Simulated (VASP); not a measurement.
# NaWO3 (Pm-3m) in VASP: a series of runs, part 2 of 2

VASP 6.6.1. The steps go on from the part before.

**3. Single point, r2SCAN (10.95 Å³/atom)**

This run uses another cell than the first one, of 10.95 Å³/atom.

POSCAR

```
NaWO3
1.0
    3.7973249130      0.0000000000      0.0000000000
    0.0000000000      3.7973249130      0.0000000000
    0.0000000000      0.0000000000      3.7973249130
Na W O
1 1 3
Direct
    0.0000000000      0.0000000000      0.0000000000
    0.5000000000      0.5000000000      0.5000000000
    0.5000000000      0.5000000000      0.0000000000
    0.0000000000      0.5000000000      0.5000000000
    0.5000000000      0.0000000000      0.5000000000
```

INCAR.step1

```
SYSTEM = NaWO3
ALGO = Normal
EDIFF = 1E-5
ENCUT = 970
GGA = PE
GGA_COMPAT = .FALSE.
ISMEAR = 0
LASPH = .TRUE.
LCHARG = .FALSE.
LREAL = .FALSE.
LWAVE = .TRUE.
NBANDS = 28
NELM = 120
PREC = Accurate
SIGMA = 0.1
```

INCAR.step2

```
SYSTEM = NaWO3
ALGO = Normal
EDIFF = 1E-6
ENCUT = 970
GGA_COMPAT = .FALSE.
ISIF = 2
ISMEAR = 0
ISTART = 1
LASPH = .TRUE.
LCHARG = .FALSE.
LMIXTAU = .TRUE.
LREAL = .FALSE.
LWAVE = .FALSE.
METAGGA = R2SCAN
NBANDS = 28
NELM = 120
PREC = Accurate
SIGMA = 0.1
```

KPOINTS

```
k-points
0
G
  10 10 10
  0 0 0
```

Potentials or basis: VASP PAW PBE potentials, release 64 (Na_sv, W_sv, O).

Started as:

```console
$ cat potpaw_PBE.64/Na_sv/POTCAR potpaw_PBE.64/W_sv/POTCAR potpaw_PBE.64/O/POTCAR > POTCAR
$ cp INCAR.step1 INCAR
$ mpirun -np 1 vasp_std > vasp.out
$ cp INCAR.step2 INCAR
$ mpirun -np 1 vasp_std > vasp.out
```

It took 5.4 min on 1 thread of Intel Xeon 6975P-C (Granite Rapids), shared host; peak memory 0.4 GiB.

It converged, with:

```
Free energy            : -84.0026 eV
Pressure               : 18.6 GPa
Band gap on the k mesh : zero (an odd number of electrons rules out a gap without spin polarisation)
```

Levels at points of the mesh, in eV from the Fermi level:
```csv
k point,band 16,band 17,band 18,band 19,band 20,band 21,band 22,band 23,band 24,band 25
"(0.00, 0.00, 0.00)",-4.76,-4.76,-4.33,-4.33,-4.33,-1.54,-1.54,-1.54,2.76,3.82
"(0.50, 0.00, 0.00)",-6.06,-6.06,-5.20,-4.44,-4.44,-1.45,1.89,1.89,3.84,5.83
"(0.50, 0.50, 0.00)",-6.89,-5.64,-5.64,-5.31,-3.46,1.93,1.93,3.40,5.30,7.56
"(0.50, 0.50, 0.50)",-9.00,-9.00,-3.44,-3.44,-3.44,3.44,3.44,3.44,5.38,10.02
```

Caveat: the cell stands under pressure; the PAW data sets were made with another functional, which shifts forces and pressure a little; spin-orbit coupling is left out, which moves the levels of the heavy elements; an odd number of electrons without spin polarisation forces a metal; a magnetic or distorted state may lie lower.

**4. Single point, r2SCAN (10.25 Å³/atom)**

This run uses another cell than the first one, of 10.25 Å³/atom.

POSCAR, as its differences from that of step 3:

```diff
@@ -2,5 +2,5 @@
 1.0
-    3.7973249130      0.0000000000      0.0000000000
-    0.0000000000      3.7973249130      0.0000000000
-    0.0000000000      0.0000000000      3.7973249130
+    3.7147480614      0.0000000000      0.0000000000
+    0.0000000000      3.7147480614      0.0000000000
+    0.0000000000      0.0000000000      3.7147480614
 Na W O
```

INCAR.step1

```
SYSTEM = NaWO3
ALGO = Normal
EDIFF = 1E-5
ENCUT = 970
GGA = PE
GGA_COMPAT = .False.
ISMEAR = 0
LASPH = .True.
LCHARG = .False.
LREAL = .False.
LWAVE = .True.
NBANDS = 28
NELM = 120
PREC = Accurate
SIGMA = 0.1
```

INCAR.step2

```
SYSTEM = NaWO3
ALGO = Normal
EDIFF = 1E-6
ENCUT = 970
GGA_COMPAT = .False.
ISIF = 2
ISMEAR = 0
ISTART = 1
LASPH = .True.
LCHARG = .True.
LELF = .True.
LMIXTAU = .True.
LREAL = .False.
LVHAR = .True.
LWAVE = .False.
METAGGA = R2SCAN
NBANDS = 28
NELM = 120
PREC = Accurate
SIGMA = 0.1
```

KPOINTS

```
k-points
0
Gamma
  10 10 10
  0 0 0
```

Started as:

```console
$ cat potpaw_PBE.64/Na_sv/POTCAR potpaw_PBE.64/W_sv/POTCAR potpaw_PBE.64/O/POTCAR > POTCAR
$ cp INCAR.step1 INCAR
$ mpirun -np 1 vasp_std > vasp.out
$ cp INCAR.step2 INCAR
$ mpirun -np 1 vasp_std > vasp.out
```

It took 11 min on 1 thread of Intel Xeon Platinum 8259CL at 2.50GHz (Skylake/Cascade Lake), shared host; peak memory 0.39 GiB.

It converged, with:

| Item | Value |
| --- | --- |
| Free energy | -83.3488 eV |
| Pressure | 42.0 GPa |
| Band gap on the k mesh | zero (an odd number of electrons rules out a gap without spin polarisation) |

Levels at points of the mesh, in eV from the Fermi level:
```csv
k point,band 16,band 17,band 18,band 19,band 20,band 21,band 22,band 23,band 24,band 25
"(0.00, 0.00, 0.00)",-5.17,-5.17,-4.56,-4.56,-4.56,-1.69,-1.69,-1.69,2.82,4.40
"(0.50, 0.00, 0.00)",-6.35,-6.35,-5.65,-4.69,-4.69,-1.57,2.10,2.10,4.42,6.16
"(0.50, 0.50, 0.00)",-7.45,-6.10,-6.10,-5.41,-3.73,2.15,2.15,3.77,6.06,7.76
"(0.50, 0.50, 0.50)",-9.70,-9.70,-3.71,-3.71,-3.71,3.83,3.83,3.83,5.28,10.25
```

Caveat: the cell stands under pressure; the PAW data sets were made with another functional, which shifts forces and pressure a little; spin-orbit coupling is left out, which moves the levels of the heavy elements; an odd number of electrons without spin polarisation forces a metal; a magnetic or distorted state may lie lower.

**5. Single point, r2SCAN (10.25 Å³/atom)**

This run uses another cell than the first one, of 10.25 Å³/atom.

POSCAR is that of step 4.

INCAR.step1, as its differences from that of step 4:

```diff
@@ -3,3 +3,3 @@
 EDIFF = 1E-5
-ENCUT = 970
+ENCUT = 660
 GGA = PE
```

INCAR.step2, as its differences from that of step 4:

```diff
@@ -3,3 +3,3 @@
 EDIFF = 1E-6
-ENCUT = 970
+ENCUT = 660
 GGA_COMPAT = .False.
```

KPOINTS is that of step 4.

Started as:

```console
$ cat potpaw_PBE.64/Na_sv/POTCAR potpaw_PBE.64/W_sv/POTCAR potpaw_PBE.64/O/POTCAR > POTCAR
$ cp INCAR.step1 INCAR
$ mpirun -np 1 vasp_std > vasp.out
$ cp INCAR.step2 INCAR
$ mpirun -np 1 vasp_std > vasp.out
```

Wall time 2.8 min (1 thread of Intel Xeon 6975P-C (Granite Rapids), shared host); peak memory 0.26 GiB.

It converged, with:

```yaml
Free_energy: -83.3348 eV
Band_gap_on_the_k_mesh: zero (an odd number of electrons rules out a gap without spin polarisation)
```

Levels at points of the mesh, in eV from the Fermi level:
```
           k point  band 18  band 19  band 20  band 21  band 22  band 23
(0.00, 0.00, 0.00)    -4.55    -4.55    -4.55    -1.69    -1.69    -1.69
(0.50, 0.00, 0.00)    -5.65    -4.69    -4.69    -1.57     2.10     2.10
(0.50, 0.50, 0.00)    -6.10    -5.41    -3.73     2.15     2.15     3.77
(0.50, 0.50, 0.50)    -3.71    -3.71    -3.71     3.83     3.83     3.83
```

Caveat: the cutoff is under 1.25 times the usual one of these potentials, so pressure, stress and relaxed cells hold a basis-set (Pulay) error; the PAW data sets were made with another functional, which shifts forces and pressure a little; spin-orbit coupling is left out, which moves the levels of the heavy elements; an odd number of electrons without spin polarisation forces a metal; a magnetic or distorted state may lie lower.

**6. Single point, r2SCAN (10.60 Å³/atom)**

POSCAR, as its differences from that of step 5:

```diff
@@ -2,5 +2,5 @@
 1.0
-    3.7147480614      0.0000000000      0.0000000000
-    0.0000000000      3.7147480614      0.0000000000
-    0.0000000000      0.0000000000      3.7147480614
+    3.7564902975      0.0000000000      0.0000000000
+    0.0000000000      3.7564902975      0.0000000000
+    0.0000000000      0.0000000000      3.7564902975
 Na W O
```

INCAR.step1

```
SYSTEM = NaWO3
PREC = Accurate
ENCUT = 970
ISMEAR = 0
SIGMA = 0.1
LREAL = .FALSE.
LASPH = .TRUE.
NELM = 120
NBANDS = 28
GGA = PE
ALGO = Normal
EDIFF = 1E-5
LWAVE = .TRUE.
LCHARG = .FALSE.
GGA_COMPAT = .FALSE.
```

INCAR.step2

```
SYSTEM = NaWO3
PREC = Accurate
ENCUT = 970
EDIFF = 1E-6
ISMEAR = 0
SIGMA = 0.1
LREAL = .FALSE.
LASPH = .TRUE.
NELM = 120
ALGO = Normal
ISIF = 2
LWAVE = .FALSE.
LCHARG = .FALSE.
METAGGA = R2SCAN
LMIXTAU = .TRUE.
NBANDS = 28
ISTART = 1
GGA_COMPAT = .FALSE.
```

KPOINTS

```
regular mesh
0
G
  10 10 10
  0 0 0
```

Potentials or basis: VASP PAW PBE potentials, release 64 (Na_sv, W_sv, O).

Started as:

```console
$ cat potpaw_PBE.64/Na_sv/POTCAR potpaw_PBE.64/W_sv/POTCAR potpaw_PBE.64/O/POTCAR > POTCAR
$ cp INCAR.step1 INCAR
$ mpirun -np 1 vasp_std > vasp.out
$ cp INCAR.step2 INCAR
$ mpirun -np 1 vasp_std > vasp.out
```

Wall time 4.7 min (1 thread of Intel Xeon 6975P-C (Granite Rapids), shared host); peak memory 0.39 GiB.

It converged, with:

```yaml
Free_energy: -83.7393 eV
Pressure: 29.3 GPa
Band_gap_on_the_k_mesh: zero (an odd number of electrons rules out a gap without spin polarisation)
```

Levels at points of the mesh, in eV from the Fermi level:
| k point | band 17 | band 18 | band 19 | band 20 | band 21 | band 22 | band 23 | band 24 |
| --- | --- | --- | --- | --- | --- | --- | --- | --- |
| (0.00, 0.00, 0.00) | -4.96 | -4.45 | -4.45 | -4.45 | -1.61 | -1.61 | -1.61 | 2.79 |
| (0.50, 0.00, 0.00) | -6.20 | -5.42 | -4.57 | -4.57 | -1.51 | 1.99 | 1.99 | 4.12 |
| (0.50, 0.50, 0.00) | -5.87 | -5.87 | -5.37 | -3.60 | 2.04 | 2.04 | 3.58 | 5.66 |
| (0.50, 0.50, 0.50) | -9.34 | -3.57 | -3.57 | -3.57 | 3.63 | 3.63 | 3.63 | 5.33 |

Caveat: the cell stands under pressure; the PAW data sets were made with another functional, which shifts forces and pressure a little; spin-orbit coupling is left out, which moves the levels of the heavy elements; an odd number of electrons without spin polarisation forces a metal; a magnetic or distorted state may lie lower.

**7. Summary**

```csv
cell,cutoff (eV),mended,gap on the mesh (eV),pressure (GPa)
"a = 3.756 Å, 5 atoms",660,-,none,-
"a = 3.797 Å, 5 atoms",970,yes,none,18.6
"a = 3.715 Å, 5 atoms",970,yes,none,42.0
"a = 3.715 Å, 5 atoms",660,-,none,-
"a = 3.756 Å, 5 atoms",970,yes,none,29.3
```

Alike in all rows: task single point; level r2SCAN; potentials or basis VASP PAW PBE potentials, release 64 (Na_sv, W_sv, O); no spin polarisation; k mesh 10 × 10 × 10; smearing gaussian 0.1 eV.

Caveats: the PAW data sets were made with another functional, which shifts forces and pressure a little; spin-orbit coupling is left out, which moves the levels of the heavy elements; an odd number of electrons without spin polarisation forces a metal; a magnetic or distorted state may lie lower; the cell stands under pressure (at least some runs); the cutoff is under 1.25 times the usual one of these potentials, so pressure, stress and relaxed cells hold a basis-set (Pulay) error (at least some runs).

Total energies depend on the potentials used, so only differences within one code and one set of settings carry meaning.
